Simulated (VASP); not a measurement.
# Ti2Ga (P6_3/mmc) in VASP: relaxation of cell and atoms with PBEsol

Aim: the relaxation of cell and atoms of Ti2Ga with PBEsol.

All numbers are computed with VASP 6.6.1; they aren't measurements. Logs are shortened: lines on timing, memory, paths and dates and some standing lists are left out, and cuts for length are marked.

### Step 1. The cell of the first run

Symmetry: P6_3/mmc, No. 194, hexagonal system. Conventional cell: a = 4.530 Å, b = 4.530 Å, c = 5.470 Å, α = 90.00°, β = 90.00°, γ = 120.00°. Within 3.4 Å of Ti (site symmetry -6m2) lie 5 Ga at 2.62 to 2.74 Å and 6 Ti at 2.95 Å. Within 3.6 Å of Ti (site symmetry -3m) lie 8 Ti at 2.74 to 2.95 Å and 6 Ga at 2.95 Å. Ga (site symmetry -6m2) has 11 Ti at 2.62 to 2.95 Å within 3.4 Å.

### Step 2. Relaxation of cell and atoms, PBEsol

INCAR

```
SYSTEM = Ti2Ga
ALGO = Normal
EDIFF = 1E-7
EDIFFG = -0.005
ENCUT = 600
GGA = PS
IBRION = 2
ISIF = 3
ISMEAR = 0
LASPH = .TRUE.
LCHARG = .FALSE.
LREAL = .FALSE.
LWAVE = .FALSE.
NELM = 100
NSW = 70
PREC = Accurate
SIGMA = 0.1
```

KPOINTS

```
k-points
0
G
  9 9 8
  0 0 0
```

POSCAR

```
Ti2Ga
1.0
    4.5299052253      0.0000000000      0.0000000000
   -2.2649526126      3.9230130019      0.0000000000
    0.0000000000      0.0000000000      5.4701599674
Ti Ga
4 2
Direct
    0.3333333333      0.6666666667      0.7500000000
    0.6666666667      0.3333333333      0.2500000000
    0.0000000000      0.0000000000      0.0000000000
    0.0000000000      0.0000000000      0.5000000000
    0.3333333333      0.6666666667      0.2500000000
    0.6666666667      0.3333333333      0.7500000000
```

Potentials or basis: VASP PAW PBE potentials, release 64 (Ti_sv, Ga_d).

On the command line:

```bash
$ cat potpaw_PBE.64/Ti_sv/POTCAR potpaw_PBE.64/Ga_d/POTCAR > POTCAR
$ mpirun -np 1 vasp_std > vasp.out
```

OUTCAR:

```text
SYSTEM = Ti2Ga
   EDIFF = 1E-7
   EDIFFG = -0.005
   ENCUT = 600
   GGA = PS
   IBRION = 2
   ISIF = 3
   ISMEAR = 0
   LASPH = .TRUE.
   LREAL = .FALSE.
   NELM = 100
   NSW = 70
   PREC = Accurate

 ion  position               nearest neighbor table
   1  0.333  0.667  0.750-   6 2.62   6 2.62   6 2.62   5 2.74   5 2.74
   2  0.667  0.333  0.250-   5 2.62   5 2.62   5 2.62   6 2.74   6 2.74
   3  0.000  0.000  0.000-   4 2.74   4 2.74
   4  0.000  0.000  0.500-   3 2.74   3 2.74
   5  0.333  0.667  0.250-   2 2.62   2 2.62   2 2.62   1 2.74   1 2.74
   6  0.667  0.333  0.750-   1 2.62   1 2.62   1 2.62   2 2.74   2 2.74

  LATTYP: Found a hexagonal cell.
 ALAT       =     4.5299052253
 C/A-ratio  =     1.2075660958

  Lattice vectors:

 A1 = (   4.5299052253,   0.0000000000,   0.0000000000)
 A2 = (  -2.2649526126,   3.9230130019,   0.0000000000)
 A3 = (   0.0000000000,   0.0000000000,   5.4701599674)

Analysis of symmetry for initial positions (statically):
=====================================================================
 Subroutine PRICEL returns:
 Original cell was already a primitive cell.

 Routine SETGRP: Setting up the symmetry group for a
 hexagonal supercell.

 Subroutine GETGRP returns: Found 24 space group operations
 (whereof 12 operations were pure point group operations)
 out of a pool of 24 trial point group operations.

The static configuration has the point symmetry D_3d.
 The point group associated with its full space group is D_6h.

Analysis of symmetry for dynamics (positions and initial velocities):
=====================================================================
 Subroutine PRICEL returns:
 Original cell was already a primitive cell.

 Routine SETGRP: Setting up the symmetry group for a
 hexagonal supercell.

 Subroutine GETGRP returns: Found 24 space group operations
 (whereof 12 operations were pure point group operations)
 out of a pool of 24 trial point group operations.

The dynamic configuration has the point symmetry D_3d.
 The point group associated with its full space group is D_6h.

 Subroutine INISYM returns: Found 24 space group operations
 (whereof 12 operations are pure point group operations),
 and found     1 'primitive' translations

----------------------------------------------------------------------------------------

                                     Primitive cell

  volume of cell :      97.2095

  direct lattice vectors                    reciprocal lattice vectors
     4.529905225  0.000000000  0.000000000     0.220755170  0.127453057  0.000000000
    -2.264952613  3.923013002  0.000000000     0.000000000  0.254906114  0.000000000
     0.000000000  0.000000000  5.470159967     0.000000000  0.000000000  0.182810010

[... 105 lines left out ...]
   EFERMI =   0.00;   METHOD = LEGACY
   ISMEAR =     0;   SIGMA  =   0.10  broadening in eV -4-tet -1-fermi 0-gaus
   EFERMI_NEDOS =   21; number of points for ismear=-14 and -15
   IALGO  =     38    algorithm
   IMIX   =      4    mixing-type and parameters
     AMIX     =   0.40;   BMIX     =  1.00
     AMIX_MAG =   1.60;   BMIX_MAG =  1.00
  volume/ion in A,a.u.               =      16.20       109.33
  Fermi-wavevector in a.u.,A,eV,Ry     =   1.494798  2.824758 30.401135  2.234420
  Thomas-Fermi vector in A             =   2.607025
   LORBIT       =      0    0 simple, 1 ext, 2 COOP (PROOUT), +10 PAW based schemes
   GGA     = PS    functional components
   LHFCALC =     F    Hartree Fock is set to
   AEXX    =    0.0000 exact exchange contribution
   IVDW    =     0    specifies the selected vdW correction
   LEPSILON=     F    determine dielectric tensor
   LRPA    =     F    only Hartree local field effects (RPA)
 conjugate gradient relaxation of ions
 non-spin polarized calculation
 Gauss-broadening in eV      SIGMA  =   0.10
  energy-cutoff  :      600.00
  volume of cell :       97.21
 maximum number of plane-waves:      3282
   NGX = 19   NGY = 19   NGZ = 21

--------------------------------------- Ionic step        1  -------------------------------------------

 number of electron      74.0000020 magnetization

 Free energy of the ion-electron system (eV)
  ---------------------------------------------------
  ext. energy  EPLUGINS =         0.00000000
  ---------------------------------------------------
  free energy    TOTEN  =       -42.68577559 eV

  energy without entropy =      -42.64923023  energy(sigma->0) =      -42.66750291

------------------------ aborting loop because EDIFF is reached ----------------------------------------

  FORCE on cell =-STRESS in cart. coord.  units (eV):
  Direction    XX          YY          ZZ          XY          YZ          ZX
  --------------------------------------------------------------------------------------
  -------------------------------------------------------------------------------------
  Total       -2.8922996     -2.8922996     -2.9171769     -0.0000000      0.0000000     -0.0000000
  in kB      -47.6699808    -47.6699808    -48.0800001     -0.0000000      0.0000000     -0.0000000
  external PRESSURE =     -47.8066539 kB  Pullay stress =       0.0000000 kB
[... 267 lines left out ...]
--------------------------------------- Ionic step        8  -------------------------------------------

 number of electron      74.0000023 magnetization

 Free energy of the ion-electron system (eV)
  ---------------------------------------------------
  ext. energy  EPLUGINS =         0.00000000
  ---------------------------------------------------
  free energy    TOTEN  =       -42.74453108 eV

  energy without entropy =      -42.70967745  energy(sigma->0) =      -42.72710426

 E-fermi :   8.3504     XC(G=0): -12.1670

 val. band max:        8.3437524674   @ k =   0.3333   0.0000   0.1250
 cond. band min:       8.3562405670   @ k =   0.2222   0.2222   0.1250
 fundamental gap:      0.0124880996
 Fermi energy:         8.3504222445

 k-point     1 :       0.0000    0.0000    0.0000
  band No.  band energies     occupation
      1     -47.9993      2.00000
      2     -47.9624      2.00000
      3     -47.8475      2.00000
      4     -47.7804      2.00000
      5     -24.5669      2.00000
      6     -24.4660      2.00000
[... 1117 lines left out ...]
     43      10.0476      0.00000
     44      10.0476      0.00000

 [... further k-points ...]

------------------------ aborting loop because EDIFF is reached ----------------------------------------

  FORCE on cell =-STRESS in cart. coord.  units (eV):
  Direction    XX          YY          ZZ          XY          YZ          ZX
  --------------------------------------------------------------------------------------
  -------------------------------------------------------------------------------------
  Total       -0.0017524     -0.0017524     -0.0021837     -0.0000000      0.0000000      0.0000000
  in kB       -0.0300596     -0.0300596     -0.0374588     -0.0000000      0.0000000      0.0000000
  external PRESSURE =      -0.0325260 kB  Pullay stress =       0.0000000 kB
[... 21 lines left out ...]
  FREE ENERGIE OF THE ION-ELECTRON SYSTEM (eV)
  ---------------------------------------------------
  free  energy   TOTEN  =       -42.7445310774 eV

  energy  without entropy=      -42.7096774498  energy(sigma->0) =      -42.72710426

 reached required accuracy - stopping structural energy minimisation
```

OSZICAR:

```text
N       E                     dE             d eps       ncg     rms          rms(c)
DAV:   1     0.922149389644E+03    0.92215E+03   -0.39497E+04  5344   0.285E+03
DAV:   2     0.963162783170E+02   -0.82583E+03   -0.81455E+03  5304   0.731E+02
DAV:   3    -0.307470156944E+02   -0.12706E+03   -0.12388E+03  7020   0.231E+02
[... 90 lines left out ...]
DAV:   3    -0.427445288476E+02    0.25746E-04   -0.11401E-04  7216   0.730E-02    0.160E-02
DAV:   4    -0.427445323343E+02   -0.34867E-05   -0.89852E-05  7232   0.750E-02    0.207E-02
DAV:   5    -0.427445277118E+02    0.46225E-05   -0.37255E-05  6800   0.479E-02    0.624E-03
DAV:   6    -0.427445303181E+02   -0.26063E-05   -0.61638E-06  7616   0.125E-02    0.395E-03
DAV:   7    -0.427445310346E+02   -0.71649E-06   -0.21613E-06  6096   0.775E-03    0.103E-03
DAV:   8    -0.427445310774E+02   -0.42763E-07   -0.23556E-07  4300   0.325E-03
   8 F= -.42744531E+02 E0= -.42727104E+02  d E =-.167481E-04
```

CONTCAR:

```text
Ti2Ga
   1.00000000000000
     4.4753312803934735   -0.0000000000006993   -0.0000000000000000
    -2.2376656401479447    3.8757505792245945   -0.0000000000000000
     0.0000000000000000    0.0000000000000000    5.3847813071750128
  Ti              Ga
     4     2
Direct
     0.3333333332999970    0.6666666667000030    0.7500000000000000
     0.6666666667000030    0.3333333332999970    0.2500000000000000
     0.0000000000000000    0.0000000000000000    0.0000000000000000
     0.0000000000000000    0.0000000000000000    0.5000000000000000
     0.3333333332999970    0.6666666667000030    0.2500000000000000
     0.6666666667000030    0.3333333332999970    0.7500000000000000

  0.00000000E+00  0.00000000E+00  0.00000000E+00
  0.00000000E+00  0.00000000E+00  0.00000000E+00
  0.00000000E+00  0.00000000E+00  0.00000000E+00
  0.00000000E+00  0.00000000E+00  0.00000000E+00
  0.00000000E+00  0.00000000E+00  0.00000000E+00
  0.00000000E+00  0.00000000E+00  0.00000000E+00
```

Run time: 27 min. Hardware: 1 thread of Intel Xeon Platinum 8259CL at 2.50GHz (Skylake/Cascade Lake), shared host; peak memory 0.43 GiB.

What came out:

| Property | Result |
| --- | --- |
| Free energy | -42.7445 eV |
| Relaxed volume | 15.57 Å³/atom |
| Relaxed cell | a = 4.475 Å, b = 4.475 Å, c = 5.385 Å, α = 90.00°, β = 90.00°, γ = 120.00° |
| Space group after relaxing (to 0.1 Å) | P6_3/mmc (No. 194) |
| Energy gained by relaxing | 9.8 meV/atom |
| Ionic steps | 8 |
| Pressure after relaxing | 0.0 GPa |
| Band gap on the k mesh | zero (bands 37 and 38 overlap by 0.87 eV) |

The path:
| step | energy change (eV) | largest force (eV/Å) | pressure (GPa) | volume (Å³) |
| --- | --- | --- | --- | --- |
| 1 | 0.0000 | 0.0000 | -4.78 | 97.21 |
| 2 | -0.0208 | 0.0000 | 4.31 | 90.57 |
| 3 | -0.0583 | 0.0000 | -0.01 | 93.44 |
| 4 | -0.0583 | 0.0000 | 0.08 | 93.37 |
| 5 | -0.0587 | 0.0000 | 0.09 | 93.34 |
| 6 | -0.0587 | 0.0000 | 0.09 | 93.34 |
| 7 | -0.0587 | 0.0000 | -0.07 | 93.45 |
| 8 | -0.0588 | 0.0000 | 0.00 | 93.40 |

Final structure:
```
Ti Ga
1.0
     4.47533    0.00000    0.00000
    -2.23767    3.87575    0.00000
     0.00000    0.00000    5.38478
Ti Ga
4 2
Direct
  0.33333 0.66667 0.75000
  0.66667 0.33333 0.25000
  0.00000 0.00000 0.00000
  0.00000 0.00000 0.50000
  0.33333 0.66667 0.25000
  0.66667 0.33333 0.75000
```

Caveat: the PAW data sets were made with another functional, which shifts forces and pressure a little.
